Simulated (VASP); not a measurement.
# BaTiO3: X-ray absorption with a core hole, part 3 of 3

Wanted: the near-edge structure of BaTiO3. The cell has space group P4/mmm. Within 0.03 Å the cell has the higher symmetry Pm-3m, so small anisotropies below come from that deviation of the entry. The start is a cell from a database of measured crystal structures.

VASP 6.6.1, plane waves and PAW; the level of theory is named at each step.

Still holding for the runs below: This run has no spin polarisation, although Ti can carry a moment.

So far. Step 3 (K edge, Wyckoff site O e, full hole): The smoothed xx curve reaches a tenth of its top at about 523 eV.

## (4) K edge, Wyckoff site O e, no hole (continued)

Level of this step: supercell core-hole method, PBE, no hole, no spin polarisation; plane waves and PAW (O, Ba_sv_GW, Ti_sv, O) (VASP).

Parts of OUTCAR (step 4):

```text
 Found      8 irreducible k-points:

   NELECT =      80.0000    total number of electrons

 the core state eigenenergies are
   1-  1s   -498.7031
   2-  1s -37234.6870  2s  -5872.1799  2p  -5263.3873  3s  -1227.7071  3p  -1032.6409
       3d   -749.5950  4s   -228.8626  4p   -165.9724  4d    -74.7190
   3-  1s -37234.6870  2s  -5872.1799  2p  -5263.3873  3s  -1227.7071  3p  -1032.6409
       3d   -749.5950  4s   -228.8626  4p   -165.9724  4d    -74.7190
   4-  1s  -4857.3317  2s   -526.3817  2p   -433.6345
   5-  1s  -4857.3317  2s   -526.3817  2p   -433.6345
   6-  1s   -498.7033
   7-  1s   -498.7032
   8-  1s   -498.7032
   9-  1s   -498.6898
  10-  1s   -498.6898

 E-fermi :   5.8509

 k-point     1 :       0.0000    0.0000    0.0000
  band No.  band energies     occupation
    ...
     36       5.2828      2.00000
     37       5.2828      2.00000
     38       5.3916      2.00000
     39       5.3916      2.00000
     40       5.4056      2.00000
     41       7.1663      0.00000
     42       7.1663      0.00000
     43       7.1745      0.00000
     44       9.2838      0.00000
     45       9.3176      0.00000
    ...

 k-point     2 :       0.3333    0.0000    0.0000
  band No.  band energies     occupation
    ...
     36       4.8025      2.00000
     37       4.8151      2.00000
     38       4.8683      2.00000
     39       4.8873      2.00000
     40       5.0896      2.00000
     41       7.9428      0.00000
     42       8.0048      0.00000
     43       8.0127      0.00000
     44       9.0734      0.00000
     45       9.0740      0.00000
    ...

  Total       -2.1027225     -2.1027913     -2.7858597      0.0000000     -0.0000000      0.0000000
  in kB      -26.2045115    -26.2053686    -34.7178915      0.0000000     -0.0000000      0.0000000
  external PRESSURE =     -29.0425905 kB  Pullay stress =       0.0000000 kB

 POSITION                                       TOTAL-FORCE (eV/Angst)
 -----------------------------------------------------------------------------------
      0.00000     -1.99990      2.00900        -0.000000      0.000000      0.000000
     -3.99980      0.00000      0.00000        -0.000000     -0.000000      0.000000
      0.00000      0.00000      0.00000        -0.000000     -0.000000      0.000000
     -1.99990      1.99990      2.00900         0.000059      0.000000     -0.000000
     -1.99990     -1.99990      2.00900        -0.000059      0.000000      0.000000
      0.00000      1.99990      2.00900        -0.000000      0.000000      0.000000
     -1.99990      0.00000      2.00900         0.000000      0.000000      0.000000
      1.99990      0.00000      2.00900        -0.000000      0.000000      0.000000
     -1.99990      1.99990      0.00000         0.000000      0.000000      0.000000
     -1.99990     -1.99990      0.00000        -0.000000      0.000000      0.000000
 -----------------------------------------------------------------------------------
    total drift:                               -0.000000     -0.000000     -0.000000

  FREE ENERGIE OF THE ION-ELECTRON SYSTEM (eV)
  ---------------------------------------------------
  free  energy   TOTEN  =       -83.0684019079 eV

  energy  without entropy=      -83.0684019079  energy(sigma->0) =      -83.06840191

[... 9 parts as in an earlier step ...]

[... 4 further parts left out ...]
```

This step gave:

```yaml
free_energy_toten: -83.0684 eV
fermi_energy: 5.851 eV
pressure: -2.904 GPa
```

The imaginary dielectric function times 10^5 has structure finer than the step of the table below, so its rows give means over 1 eV, whole bins alone (the curve runs from 519 to 564 eV). Peaks (eV: height): xx 526.9: 63.4, 537.1: 72.9; yy 523.5: 46.9, 529.3: 46.3, 531.7: 22.8, 533.3: 19.9, 537.1: 21.7, 543.6: 27.8, 550.7: 16.7; zz 523.5: 47.6, 529.3: 46.6, 531.7: 23.0, 537.2: 22.7, 543.5: 26.3, 550.6: 17.1.

Smoothed further by a Gaussian, to a width of roughly 1 to 1.2 eV in all; heights scale with one over the cell volume; the energy axis is the program's own, and the fall at its high end is where NBANDS ends. The imaginary dielectric function times 10^5 by photon energy; means over each step:

```
photon energy (eV)      xx       yy      zz
               520       0   1.1e-4  1.2e-4
               521  0.0121   0.0945   0.101
               522   0.628     6.23    6.41
               523    1.92     33.8    34.4
               524    5.95     32.9    33.1
               525    25.6     4.68    4.62
               526    34.9     3.61    3.89
               527    57.5     11.9    12.0
               528    34.0     21.8    21.4
               529    18.7     40.1    40.1
               530    10.4     29.0    29.0
               531    14.3     17.9    17.9
               532    5.86     19.4    19.6
               533    4.33     17.3    17.8
               534    3.46     15.4    15.2
               535    13.7     14.6    14.7
               536    32.8     14.1    13.9
               537    67.8     20.7    21.5
               538    52.4     20.6    20.7
               539    22.6     16.1    15.2
               540    8.65     8.62    8.17
               541    8.06     9.82    9.72
               542    4.00     11.8    12.5
               543    2.65     21.3    21.5
               544    6.39     23.6    22.1
               545    7.34     11.8    11.3
               546    5.88     10.9    10.7
               547    3.05     6.75    6.85
               548    4.61     4.42    4.59
               549    4.31     4.12    4.29
               550    6.50     11.9    12.7
               551    6.18     16.6    16.5
               552    3.42     16.1    13.3
               553    1.19     7.40    4.75
               554  0.0569    0.348   0.198
               555  1.8e-4  0.00111  5.9e-4
```

The smoothed xx curve reaches a tenth of its top at about 524 eV.

## (5) Summary

This step: supercell core-hole method, PBE; plane waves and PAW (VASP 6.6.1).

No new run; the numbers come from the runs before.

Core-hole runs:

```
site       hole  cost (core minutes)
 O e  full hole                 7.33
 O e    no hole                    8
```

## (6) Summary of results

| Item | Value |
| --- | --- |
| K edge of O e, full hole | xx reaches a tenth of its top at 523.45 eV on the program's axis; share within the next 5 eV of the next 20 eV: 39 % |
| K edge of O e, no hole | xx reaches a tenth of its top at 524.18 eV on the program's axis; share within the next 5 eV of the next 20 eV: 39 % |

In words: The O K edge, for light polarised along x, reaches a tenth of its top at 523.45 eV on the program's axis. That mark passes over any weaker pre-edge, and only dipole transitions enter. In the charged run (full hole) weight just under or at the onset may be a state bound to the hole or the highest filled band counted as a final state; this wasn't checked, so onset and share of that run are in doubt. Share of the first 20 eV of absorption that lies within 5 eV of the onset: 39 % with no hole and 39 % with full hole. Measured from each run's own onset, the share hardly changes. One site of the element was run (Wyckoff letter e). With 10 atoms and a 3×3×3 mesh the peak shapes still carry the imprint of the mesh, and the holes are close enough to feel one another. The fall at the high end is where NBANDS ends. The other core electrons stay frozen, so neither the program's energy axis nor the change of TOTEN is an excitation energy; spectra are aligned at the onset when set beside measurement. Not tabulated here, as repeats of values shown or as unfit to read for their mesh, reference level or band range: gaps (K edge, supercell without a hole); pressures of a box with vacuum or a charge (K edge); core levels (K edge).

Measured cost of this study's runs, whether or not they are used above (VASP, PBE, BaTiO3, 10 atoms, k-mesh 3×3×3, cutoff 400 eV), all on 8 MPI ranks of AMD EPYC 7R43 (Zen 3), shared host:

| run | wall time |
| --- | --- |
| SCF | 29 s |
| SCF and core-level spectrum, with a core hole | 55 s |
| SCF and core-level spectrum | 60 s |

[Lines on the potential files, build, host, timing and source positions are cut from VASP's logs without a mark.]

[Logs are printed without paths, hosts, clocks, repeated set-up lines and the standing remarks that a program may print on its own settings, such as how far it seeks lower states.]

[Hosts, paths, dates, database ids (printed as entryN), source tags and the programs' standing remarks are cut or masked in the printed files.]
